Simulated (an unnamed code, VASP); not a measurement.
# Cross-check of In2Co3S2 between VASP and the unnamed code, part 2 of 2

One calculation is typed for both programs; each brings its own data sets and cutoff. How far apart do they land?

VASP 6.6.1 and the unnamed code.

So far: Starting point; VASP: single point, LDA.

### 3. The unnamed code: single point, LDA

Level of this step: the unnamed code beside VASP: Kohn-Sham DFT, plane waves, LDA (unnamed code).

The unnamed code runs on its default PAW (the set named soft_2) files.

The same cell, functional (in two slightly different forms), mesh and smearing now go to the unnamed code, which takes its cutoff from its data sets.

The input, input.yaml:

```yaml
crystal:
  lattice:
    - [2.6584946312, 1.534882591, 4.5552924536]
    - [-2.6584946312, 1.534882591, 4.5552924536]
    - [0.0, -3.0697651819, 4.5552924536]
  atoms:
    - { symbol: In, position: [0.5, 0.5, 0.5] }
    - { symbol: In, position: [0.0, 0.0, 0.0] }
    - { symbol: Co, position: [0.5, 0.0, 0.0], spin: 2.0 }
    - { symbol: Co, position: [0.0, 0.5, 0.0], spin: -2.0 }
    - { symbol: Co, position: [0.0, 0.0, 0.5], spin: 2.0 }
    - { symbol: S, position: [0.279, 0.279, 0.279] }
    - { symbol: S, position: [0.721, 0.721, 0.721] }
hamiltonian:
  xc: lda
  pseudopotentials: { kind: paw }
magnetization:
  spin_polarized: true
kpoints:
  mp_grid: { grid: [4, 4, 4] }
scf:
  occupations: { method: gaussian, width: 0.05 }
  n_extra_bands: 10
output:
  forces: true
  stress: true
  eigenvalues: true
```

The run is started by

```
dft run input.yaml --threads 4 --pin off --max-ram 9216MiB --backend cpu --events-out ev --progress --plain --runs-dir out
```

Numbers of over 12 decimals in the logs are rounded to 6 here.

What it wrote:

```text
Warning: the band count 55 (scf.n_extra_bands) hosts the net moment |M| = 2.0000 μB (N_el = 89) but caps the reachable moment at 2·n_bands − N_el = 21.0000 μB, below the 57 bands that the automatic rule leaves for it — a moment growing past the seed, or the majority channel's smearing tail, pins there with fewer empty majority states than that count leaves; raise or omit scf.n_extra_bands unless the cap is intended
scf.n_extra_bands = 10 over 45 filled bands (N_el = 89.0): the run solves 55 bands
Engine: dft, aarch64-unknown-linux-gnu
Pseudopotentials: kind: paw
Pseudopotential: In, paw, valence charge 13, recommended cutoff 420 eV (normal), In.paw
Pseudopotential: Co, paw, valence charge 17, recommended cutoff 420 eV (normal), Co.paw
Pseudopotential: S, paw, valence charge 6, recommended cutoff 420 eV (normal), S.paw
Functional definition: SPW92
  exchange = slater_x
  correlation = pw_c
Crystal: 7 atoms, lattice volume = 111.527 Å³
Basis set: ecut = 420 eV, 2169 PW (Γ)
Bands: 55, of which v1, the nominal top of the filled ones, is band 45 counted from 1 (44 counted from 0)
Symmetry: 4 space group operations
Space group: C2/m (ITA 12), of the structure as read, at distance tolerance 4.8e-5 Å
Magnetic group: BNS 12.58 (UNI 65), of the structure as read, at distance tolerance 4.8e-5 Å
k-points: 24 of 64
Non-local potential: In, projectors of the file, l = 0: 2, l = 1: 2, l = 2: 2, l = 3: 2
Non-local potential: Co, projectors of the file, l = 0: 3, l = 1: 2, l = 2: 3, l = 3: 1
Non-local potential: S, projectors of the file, l = 0: 2, l = 1: 2, l = 2: 2
PAW form: soft (Blöchl's): semilocal exchange-correlation on the pseudo side does not see the compensation charge
PAW frozen core: In, regenerated for the run's functional, and the local potential with it (the file was generated under x = pbe(κ = 0.804, μ = 0.219515), c = pbe(β = 0.066725))
PAW frozen core: Co, regenerated for the run's functional, and the local potential with it (the file was generated under x = pbe(κ = 0.804, μ = 0.219515), c = pbe(β = 0.066725))
PAW frozen core: S, regenerated for the run's functional, and the local potential with it (the file was generated under x = pbe(κ = 0.804, μ = 0.219515), c = pbe(β = 0.066725))
PAW one-centre angular grid: In, 590 points (default); XC on 64 Gauss nodes
PAW one-centre angular grid: Co, 590 points (default); XC on 64 Gauss nodes
PAW one-centre angular grid: S, 110 points (default); XC on 64 Gauss nodes
Initial density: superposition of atomic densities (chi_scale 0.1, normalization cell, long waves kept (reshape's long-wave potential 0.01 eV rms))
Starting moments: Σ|m| = 6 μB on 3 of 7 sites
Initial wavefunctions: pseudopotential atomic-orbital guess
Functional: x = slater, c = lda
SCF iter   1: F=—  HF=-27839.480844 eV  |F-HF|=—  |Δ(HF+E_count)|=         —  Δρ=1.20e-1 (↑1.04e-1 ↓1.20e-1)  dr2=1.31e1  dr2_m=1.11e1  M=0.777 μB ∫|m|=1.778 μB  β_m=0.30  ethr=3.10e-3  ⟨swp⟩=6.2  Hψ=10015  notcnv=0  defer=6
Mixer restart at iter 1: flushing history
preconditioner: auto → Kerker (q_TF=auto, 2.628 Å⁻¹)  [metal: Δε(μ)=0.005 eV  Ē_g=10.087 eV  σ=0.050 eV  W_gap=0.06  n_scr=26 (ndim 8)  ℏωp=28.3 eV  f_vac=0.000  D(μ)=8.65/eV (n_scr^D=112)]
spin=Collinear: Kerker preconditioning applied to the charge; magnetization (m = ρ↑ − ρ↓) channel mixes plain (no charge-response kernel on spin).
SCF iter   2: F=—  HF=-27843.102637 eV  |F-HF|=—  |Δ(HF+E_count)|=    3.62e0  Δρ=9.31e-2 (↑8.41e-2 ↓9.31e-2)  dr2=7.37e0  dr2_m=7.38e0  M=0.417 μB ∫|m|=1.341 μB  β_m=0.65  ethr=3.10e-3  ⟨swp⟩=2.1  Hψ=4150  notcnv=0  defer=213
SCF iter   3: F=—  HF=-27845.992099 eV  |F-HF|=—  |Δ(HF+E_count)|=    2.89e0  Δρ=5.00e-2 (↑5.00e-2 ↓4.67e-2)  dr2=8.83e0  dr2_m=1.13e-1  M=-0.031 μB ∫|m|=0.253 μB  β_m=0.54  ethr=3.10e-3  ⟨swp⟩=3.0  Hψ=5458  notcnv=0  defer=204
SCF iter   4: F=—  HF=-27843.909422 eV  |F-HF|=—  |Δ(HF+E_count)|=    2.08e0  Δρ=2.11e-2 (↑1.44e-2 ↓2.11e-2)  dr2=5.81e-1  dr2_m=7.87e-2  M=-0.205 μB ∫|m|=0.215 μB  β_m=0.64  ethr=3.10e-3  ⟨swp⟩=3.1  Hψ=5693  notcnv=0  defer=184
SCF iter   5: F=—  HF=-27844.403705 eV  |F-HF|=—  |Δ(HF+E_count)|=   4.94e-1  Δρ=9.26e-3 (↑7.83e-3 ↓9.26e-3)  dr2=2.09e-1  dr2_m=1.48e-3  M=-0.119 μB ∫|m|=0.127 μB  β_m=0.82  ethr=6.53e-4  ⟨swp⟩=2.1  Hψ=4019  notcnv=0  defer=178
SCF iter   6: F=—  HF=-27844.500260 eV  |F-HF|=—  |Δ(HF+E_count)|=   9.66e-2  Δρ=6.33e-3 (↑6.33e-3 ↓5.87e-3)  dr2=1.21e-1  dr2_m=2.30e-4  M=-0.141 μB ∫|m|=0.143 μB  β_m=0.89  ethr=2.35e-4  ⟨swp⟩=2.1  Hψ=3887  notcnv=0  defer=178
SCF iter   7: F=—  HF=-27844.497351 eV  |F-HF|=—  |Δ(HF+E_count)|=   2.91e-3  Δρ=1.98e-3 (↑1.98e-3 ↓1.95e-3)  dr2=1.03e-2  dr2_m=2.89e-4  M=-0.170 μB ∫|m|=0.171 μB  β_m=0.81  ethr=1.36e-4  ⟨swp⟩=2.0  Hψ=3706  notcnv=0  defer=178
SCF iter   8: F=—  HF=-27844.497046 eV  |F-HF|=—  |Δ(HF+E_count)|=   3.05e-4  Δρ=1.99e-3 (↑1.02e-3 ↓1.99e-3)  dr2=6.01e-3  dr2_m=3.61e-4  M=-0.179 μB ∫|m|=0.180 μB  β_m=0.76  ethr=1.16e-5  ⟨swp⟩=2.0  Hψ=4826  notcnv=0  defer=178
SCF iter   9: F=—  HF=-27844.496551 eV  |F-HF|=—  |Δ(HF+E_count)|=   4.95e-4  Δρ=1.14e-3 (↑6.01e-4 ↓1.14e-3)  dr2=3.21e-4  dr2_m=7.40e-4  M=-0.204 μB ∫|m|=0.205 μB  β_m=0.86  ethr=6.75e-6  ⟨swp⟩=2.0  Hψ=3205  notcnv=0  defer=178
SCF iter  10: F=—  HF=-27844.496495 eV  |F-HF|=—  |Δ(HF+E_count)|=   5.64e-5  Δρ=7.39e-4 (↑7.39e-4 ↓6.19e-4)  dr2=1.53e-3  dr2_m=1.30e-5  M=-0.227 μB ∫|m|=0.229 μB  β_m=0.86  ethr=3.60e-7  ⟨swp⟩=2.0  Hψ=4792  notcnv=0  defer=178
SCF iter  11: F=—  HF=-27844.496460 eV  |F-HF|=—  |Δ(HF+E_count)|=   3.50e-5  Δρ=3.09e-4 (↑3.09e-4 ↓2.01e-4)  dr2=1.79e-4  dr2_m=1.99e-5  M=-0.226 μB ∫|m|=0.228 μB  β_m=0.93  ethr=3.60e-7  ⟨swp⟩=2.0  Hψ=3458  notcnv=0  defer=178
SCF iter  12: F=—  HF=-27844.496450 eV  |F-HF|=—  |Δ(HF+E_count)|=   9.48e-6  Δρ=7.21e-5 (↑7.21e-5 ↓2.11e-5)  dr2=6.39e-6  dr2_m=1.04e-6  M=-0.229 μB ∫|m|=0.231 μB  β_m=0.97  ethr=2.02e-7  ⟨swp⟩=2.0  Hψ=3246  notcnv=0  defer=178
SCF iter  13: F=—  HF=-27844.496453 eV  |F-HF|=—  |Δ(HF+E_count)|=   2.35e-6  Δρ=1.01e-4 (↑1.01e-4 ↓1.86e-5)  dr2=1.19e-5  dr2_m=1.87e-6  M=-0.229 μB ∫|m|=0.231 μB  β_m=0.97  ethr=7.18e-9  ⟨swp⟩=2.0  Hψ=3230  notcnv=0  defer=178
SCF iter  14: F=—  HF=-27844.496449 eV  |F-HF|=—  |Δ(HF+E_count)|=   3.56e-6  Δρ=1.44e-4 (↑1.44e-4 ↓9.23e-5)  dr2=4.63e-5  dr2_m=8.00e-7  M=-0.229 μB ∫|m|=0.231 μB  β_m=0.98  ethr=7.18e-9  ⟨swp⟩=2.3  Hψ=4770  notcnv=0  defer=178  recentre
SCF iter  15: F=—  HF=-27844.496452 eV  |F-HF|=—  |Δ(HF+E_count)|=   2.65e-6  Δρ=3.85e-5 (↑3.85e-5 ↓6.93e-6)  dr2=1.22e-6  dr2_m=4.45e-7  M=-0.229 μB ∫|m|=0.231 μB  β_m=0.88  ethr=7.18e-9  ⟨swp⟩=2.0  Hψ=4774  notcnv=0  defer=178
SCF iter  16: F=—  HF=-27844.496452 eV  |F-HF|=—  |Δ(HF+E_count)|=   1.31e-7  Δρ=1.04e-5 (↑2.73e-6 ↓1.04e-5)  dr2=1.50e-7  dr2_m=2.41e-8  M=-0.229 μB ∫|m|=0.231 μB  β_m=0.94  ethr=1.37e-9  ⟨swp⟩=1.6  Hψ=3047  notcnv=0  defer=178
SCF iter  17: F=—  HF=-27844.496452 eV  |F-HF|=—  |Δ(HF+E_count)|=   3.63e-8  Δρ=5.88e-6 (↑2.44e-6 ↓5.88e-6)  dr2=6.67e-8  dr2_m=4.22e-9  M=-0.229 μB ∫|m|=0.231 μB  β_m=0.97  ethr=1.68e-10  ⟨swp⟩=1.6  Hψ=2931  notcnv=0  defer=178
SCF iter  18: F=—  HF=-27844.496452 eV  |F-HF|=—  |Δ(HF+E_count)|=   1.47e-9  Δρ=1.34e-6 (↑1.34e-6 ↓1.28e-6)  dr2=5.86e-9  dr2_m=7.77e-11  M=-0.229 μB ∫|m|=0.231 μB  β_m=0.99  ethr=7.49e-11  ⟨swp⟩=2.0  Hψ=3296  notcnv=0  defer=178
SCF iter  19: F=-27844.496452 eV  HF=-27844.496452 eV  |F-HF|=4.61e-8  |Δ(HF+E_count)|=   2.14e-9  Δρ=3.64e-6 (↑3.44e-6 ↓3.64e-6)  dr2=5.03e-8  dr2_m=1.87e-11  M=-0.229 μB ∫|m|=0.231 μB  ethr=6.59e-12  ⟨swp⟩=8.9  Hψ=9421  notcnv=0
SCF 1 converged in 19 iterations: F = -27844.496452 eV  dr2 = 5.03e-8
  greatest PAW one-centre occupation: 1.002 electrons in one spin orbital (limit 2), on the Co atom at site 4 (counted from 0), in its partial waves of l = 1
SCF converged after 19 iterations
Magnetization: -0.2291 μB (44.3854 up, 44.6146 down)
Absolute magnetization: 0.2311 μB (∫|ρ↑−ρ↓|, with the PAW one-centre terms)
Spin contamination: 0.0010 ħ² per cell (⟨S²⟩ above its minimum at these occupations)
Per-site moments (μB) at R_I (Å): [(-0.00292927, 1.096629), (-0.00448235, 1.132952), (-0.062792, 0.895467), (-0.062795, 0.895467), (-0.062792, 0.895467), (-0.00269913, 0.895467), (-0.00269913, 0.895467)]
Free energy (F): -27844.496452 eV
Harris-Foulkes:  -27844.496452 eV  (|F-HF|=4.61e-8)
Internal energy: -27844.487541 eV  (E = F + TS)
E sigma→0 (E₀):  -27844.491996 eV
Entropy (-TS):   -0.008911 eV (-1.273 meV/atom)
Fermi energy:    12.288575 eV
--- Per-component energies (eV) ---
  E_band       = -944.190019
  E_kinetic    = 2068.984376
  E_local      = -14409.070397  (includes V_loc(G=0)·N_el)
  E_nonlocal   = 2187.610230
  E_hartree    = 6148.289246
  E_xc         = -1093.351516
  E_vxc        = -992.783789  (∫ρ·V_xc dr)
  E_paw        = -13531.625746  (= ΣΔE_a)
  E_vpaw       = -2095.511451  (= ΣTr[D̂ρ^β])
  E_aug_tail   = 0.000142  (compensation charges beyond the density's cutoff)
  E_ewald      = -9217.454095
  E_core_change = 2.130220  (= ΣΔE_core)
  E_smearing   = -0.008911  (= −TS)
  E_closure    = 0.000000  (closes the sum)
  Σ components = -27844.496452   (vs F -27844.496452, Δ=0.00e0)
--- Forces (eV/Å), atoms counted from 1 ---
  atom   1  In     0.00000000     0.00000000     0.00000000
  atom   2  In     0.00000000    -0.00000000     0.00000000
  atom   3  Co     0.00000000     0.00000000    -0.00000000
  atom   4  Co     0.00000000     0.00000000     0.00000000
  atom   5  Co     0.00000000     0.00000000     0.00000000
  atom   6  S      0.00000587    -0.00000339    -1.13544434
  atom   7  S     -0.00000587     0.00000339     1.13544434
  max |Σ_I F_I| component: 0.00e0 eV/Å
--- Stress (GPa, compression-positive) ---
       -9.937381      -0.000064      -0.000038
       -0.000064      -9.937455       0.000022
       -0.000039       0.000023     -11.513898
  P = ⅓ Tr σ = -10.4629 GPa (-104.629 kbar)
--- Band table (eV; the first three rows and the last of 48) ---
  k-point 0 ↑: bands = [... 41 lower, 11.5179, 11.9001, 12.0132, 12.0133, 12.6528, 12.9398, 12.9398, 13.6966, ... 6 higher]
  k-point 1 ↑: bands = [... 41 lower, 11.8684, 11.8841, 12.0411, 12.3526, 12.9625, 13.1702, 13.5128, 14.1613, ... 6 higher]
  k-point 2 ↑: bands = [... 41 lower, 11.7533, 11.9197, 12.0030, 12.8346, 13.1513, 13.8012, 13.9145, 14.8887, ... 6 higher]
  k-point 23 ↓: bands = [... 41 lower, 11.8831, 11.8831, 12.5987, 13.1799, 13.1799, 13.2273, 13.2273, 15.2230, ... 6 higher]
```

It took 22 s on 4 threads of Arm Neoverse N1, shared host; peak memory 0.63 GiB.

Reading the cycles: dr2 is the Hartree energy of the density residual (eV), the measure of convergence; HF is the Harris–Foulkes estimate of the energy, which meets the free energy F at convergence.

The run ends at a pressure of -10.46 GPa, with forces up to 1.1 eV/Å.

### 4. Differences

Known differences besides the PAW data sets themselves: the two LDA forms differ slightly; the data sets hold 89 valence electrons in the unnamed code (default PAW (the set named soft_2) files) and 65 in VASP; the cutoff is 420 eV in the unnamed code and 350 eV in VASP (PREC = Normal); the unnamed code makes its cores anew for this functional, VASP keeps those of its LDA data sets; site moments are counted in spheres of each program's own size. Total energies have different zeros and are not compared.

Both answers:

| quantity | unnamed code | VASP | difference |
| --- | --- | --- | --- |
| pressure (GPa) | -10.46 | -10.75 | +0.29 |
| total moment (μB) | -0.23 | 0.20 | -0.43 |
| moment on Co4 (μB) | -0.06 | 0.06 | -0.12 |
| moment on Co3 (μB) | -0.06 | 0.06 | -0.12 |
| moment on Co5 (μB) | -0.06 | 0.06 | -0.12 |

Forces (eV/Å; atoms numbered as in POSCAR):

| atom | unnamed code x, y, z | VASP x, y, z |
| --- | --- | --- |
| In1 | 0.000, 0.000, 0.000 | 0.000, 0.000, 0.000 |
| In2 | 0.000, 0.000, 0.000 | 0.000, 0.000, 0.000 |
| Co3 | 0.000, 0.000, 0.000 | 0.000, 0.000, 0.000 |
| Co4 | 0.000, 0.000, 0.000 | 0.000, 0.000, 0.000 |
| Co5 | 0.000, 0.000, 0.000 | 0.000, 0.000, 0.000 |
| S6 | 0.000, 0.000, -1.135 | 0.000, 0.000, -1.125 |
| S7 | 0.000, 0.000, 1.135 | 0.000, 0.000, 1.125 |

The forces differ by 3.1 meV/Å r.m.s., which is 0.9 % of the r.m.s. force of 0.35 eV/Å (both taken over all components). The unnamed code's pressure holds a Pulay correction of 0.10 GPa; VASP's holds none.

### 5. VASP: single point, LDA, DFT+U

A single point gives forces, pressure and levels at one fixed geometry, so differences don't come from the geometry; what else differs is listed under the comparison.

The input, INCAR:

```
SYSTEM = In2Co3S2
PREC = Normal
ENCUT = 350
EDIFF = 1E-06
NELM = 150
ISMEAR = 0
SIGMA = 0.05
LREAL = .FALSE.
ALGO = Normal
GGA = CA
NBANDS = 44
ISPIN = 2
MAGMOM = 0 0 2 2 2 0 0
LDAU = .TRUE.
LDAUTYPE = 2
LDAUL = -1 2 -1
LDAUU = 0 3 0
LDAUJ = 0 0 0
LDAUPRINT = 1
LASPH = .TRUE.
LMAXMIX = 4
LORBIT = 11
LWAVE = .FALSE.
LCHARG = .FALSE.
KPAR = 2
AMIX = 0.2
BMIX = 1E-04
AMIX_MAG = 0.8
BMIX_MAG = 1E-04
NEDOS = 1200
```

The input, POSCAR:

```
In2Co3S2
1.0
    2.6584946312      1.5348825910      4.5552924536
   -2.6584946312      1.5348825910      4.5552924536
    0.0000000000     -3.0697651819      4.5552924536
In Co S
2 3 2
Direct
    0.5000000000      0.5000000000      0.5000000000
    0.0000000000      0.0000000000      0.0000000000
    0.5000000000      0.0000000000      0.0000000000
    0.0000000000      0.5000000000      0.0000000000
    0.0000000000      0.0000000000      0.5000000000
    0.2790000000      0.2790000000      0.2790000000
    0.7210000000      0.7210000000      0.7210000000
```

The input, KPOINTS:

```
Automatic mesh
0
Gamma
4 4 4
0 0 0
```

Potentials, in the order of the species: In_d, Co and S (LDA family, release 64).

The run is started by

```
mpirun -np 2 vasp_std
```

What it wrote:

```text
[... set-up lines as in an earlier step ...]
 entering main loop
       N       E                     dE             d eps       ncg     rms          rms(c)
DAV:   1     0.552460332369E+03    0.55246E+03   -0.22221E+04  2312   0.146E+03
DAV:   2     0.350488014914E+02   -0.51741E+03   -0.49280E+03  2288   0.391E+02
DAV:   3    -0.329303874534E+02   -0.67979E+02   -0.65085E+02  2532   0.165E+02
DAV:   4    -0.369405365535E+02   -0.40101E+01   -0.39522E+01  2728   0.401E+01
[...]
DAV:  21    -0.355670894751E+02   -0.33095E-05   -0.20985E-05  2464   0.344E-02    0.735E-03
DAV:  22    -0.355670906528E+02   -0.11777E-05   -0.29952E-06  1736   0.151E-02    0.292E-03
DAV:  23    -0.355670907658E+02   -0.11300E-06   -0.74589E-07  1396   0.896E-03
   1 F= -.35567091E+02 E0= -.35566161E+02  d E =-.185995E-02  mag=     3.0594
```

Parts of OUTCAR (step 5):

```text
  Total       -5.8697931     -5.8697931     -5.1848322      0.0000000     -0.0000000     -0.0000000
  in kB      -84.3247212    -84.3247212    -74.4846570      0.0000000     -0.0000000     -0.0000000
  external PRESSURE =     -81.0446998 kB  Pullay stress =       0.0000000 kB

 POSITION                                       TOTAL-FORCE (eV/Angst)
 -----------------------------------------------------------------------------------
      0.00000      0.00000      6.83294        -0.000000      0.000000      0.000000
      0.00000      0.00000      0.00000         0.000000      0.000000      0.000000
      1.32925      0.76744      2.27765         0.000000      0.000000      0.000000
     -1.32925      0.76744      2.27765        -0.000000      0.000000      0.000000
      0.00000     -1.53488      2.27765         0.000000      0.000000      0.000000
      0.00000      0.00000      3.81278         0.000000     -0.000000     -0.644761
      0.00000      0.00000      9.85310         0.000000      0.000000      0.644761
 -----------------------------------------------------------------------------------
    total drift:                               -0.000000      0.000000      0.000000

  FREE ENERGIE OF THE ION-ELECTRON SYSTEM (eV)
  ---------------------------------------------------
  free  energy   TOTEN  =       -35.5670907658 eV

  energy  without entropy=      -35.5652308161  energy(sigma->0) =      -35.56616079

 magnetization (x)
# of ion       s       p       d       tot
------------------------------------------
    1       -0.015  -0.079   0.003  -0.091
    2       -0.007  -0.047   0.000  -0.053
    3        0.002  -0.011   1.155   1.146
    4        0.002  -0.011   1.155   1.146
    5        0.002  -0.011   1.155   1.146
    6       -0.001  -0.029   0.000  -0.030
    7       -0.001  -0.029   0.000  -0.030
--------------------------------------------------
tot         -0.017  -0.215   3.467   3.236

[... 1 part as in an earlier step ...]

[... 2 further parts left out ...]
[key lines of the parts left out:]
E-fermi :   8.3558
```

The magnetic state follows from one typed start and may not be the lowest.

### 6. The unnamed code: single point, LDA, DFT+U

The same cell, functional (in two slightly different forms), mesh and smearing now go to the unnamed code, which takes its cutoff from its data sets.

Changes to input.yaml since step 3:

```diff
@@ -9,3 +9,3 @@
     - { symbol: Co, position: [0.5, 0.0, 0.0], spin: 2.0 }
-    - { symbol: Co, position: [0.0, 0.5, 0.0], spin: -2.0 }
+    - { symbol: Co, position: [0.0, 0.5, 0.0], spin: 2.0 }
     - { symbol: Co, position: [0.0, 0.0, 0.5], spin: 2.0 }
@@ -16,2 +16,3 @@
   pseudopotentials: { kind: paw }
+  hubbard: { sites: [{ species: Co, l: d, u_eff: 3.0 }] }
 magnetization:
```

The run is started by

```
dft run input.yaml --threads 4 --pin off --max-ram 9216MiB --backend cpu --events-out ev --progress --plain --runs-dir out
```

What it wrote:

```text
[...]
In: projections on atomic orbitals take those of the free atom [Kr] 4d10 5s2 5p1, of charge +0.00 (hamiltonian.pseudopotentials.projection_atoms); the dataset's partial waves leave at most 3.8e-6 of an orbital's norm unspanned inside its sphere
[...]
k-point 1 ↑: bands = [... 41 lower, 10.3724, 10.4470, 10.7181, 11.5635, 11.7166, 12.4337, 13.0559, 13.7160, ... 6 higher]
  k-point 2 ↑: bands = [... 41 lower, 10.3866, 10.5498, 10.8721, 11.9161, 12.1386, 13.3724, 13.6100, 14.6342, ... 6 higher]
  k-point 12 ↓: bands = [... 41 lower, 12.8013, 13.0785, 13.0785, 13.1914, 13.1914, 13.5586, 13.5586, 15.6414, ... 6 higher]
Occupation matrices written to <dir>
[key lines of the parts left out:]
SCF converged after 20 iterations
Magnetization: 2.9742 μB (45.9871 up, 43.0129 down)
Free energy (F): -27838.226799 eV
Fermi energy:    12.435281 eV
P = ⅓ Tr σ = -6.2093 GPa (-62.093 kbar)
```

Wall time 82 s (4 threads); peak memory 1.2 GiB.

The run ends at a pressure of -6.21 GPa, with forces up to 0.39 eV/Å.

### 7. Comparison

What differs besides the data sets and the points named for the pairs above, as far as they apply: U acts on the PAW sphere in VASP and on atomic orbitals in the unnamed code, so only states and trends compare. Total energies have different zeros and are not compared.

Compared:

| quantity | unnamed code | VASP | difference |
| --- | --- | --- | --- |
| pressure (GPa) | -6.21 | -8.10 | +1.90 |
| total moment (μB) | 2.97 | 3.06 | -0.09 |
| moment on Co4 (μB) | 1.10 | 1.15 | -0.05 |
| moment on Co3 (μB) | 1.10 | 1.15 | -0.05 |
| moment on Co5 (μB) | 1.10 | 1.15 | -0.05 |
| moment on In1 (μB) | -0.05 | -0.09 | +0.04 |
| moment on In2 (μB) | -0.04 | -0.05 | +0.01 |

Forces (eV/Å; atoms numbered as in POSCAR):

| atom | unnamed code x, y, z | VASP x, y, z |
| --- | --- | --- |
| In1 | 0.000, 0.000, 0.000 | 0.000, 0.000, 0.000 |
| In2 | 0.000, 0.000, 0.000 | 0.000, 0.000, 0.000 |
| Co3 | 0.000, 0.000, 0.000 | 0.000, 0.000, 0.000 |
| Co4 | 0.000, 0.000, 0.000 | 0.000, 0.000, 0.000 |
| Co5 | 0.000, 0.000, 0.000 | 0.000, 0.000, 0.000 |
| S6 | 0.000, 0.000, -0.392 | 0.000, 0.000, -0.645 |
| S7 | 0.000, 0.000, 0.392 | 0.000, 0.000, 0.645 |

The forces differ by 78 meV/Å r.m.s., which is 39.2 % of the r.m.s. force of 0.20 eV/Å (both taken over all components). The unnamed code's pressure holds a Pulay correction of 0.09 GPa; VASP's holds none.

### 8. Results

```json
{
 "r.m.s. force difference (single point, LDA)": "0.89 % of the r.m.s. force",
 "difference in total moment (single point, LDA, DFT+U)": "-0.085 μB"
}
```

The r.m.s. force difference is 0.89 % of the r.m.s. force (single point, LDA), within the 3 % picked in this series as the mark of a large difference. How closely two codes agree says nothing of how well the functional describes the real material.

[Lines on the potential files, build, host, timing and source positions are cut from VASP's logs without a mark.]

[Logs are printed without paths, hosts, clocks, repeated set-up lines and the standing remarks that a program may print on its own settings, such as how far it seeks lower states.]

[Hosts, paths, dates, database ids (printed as entryN), source tags and the programs' standing remarks are cut or masked in the printed files.]
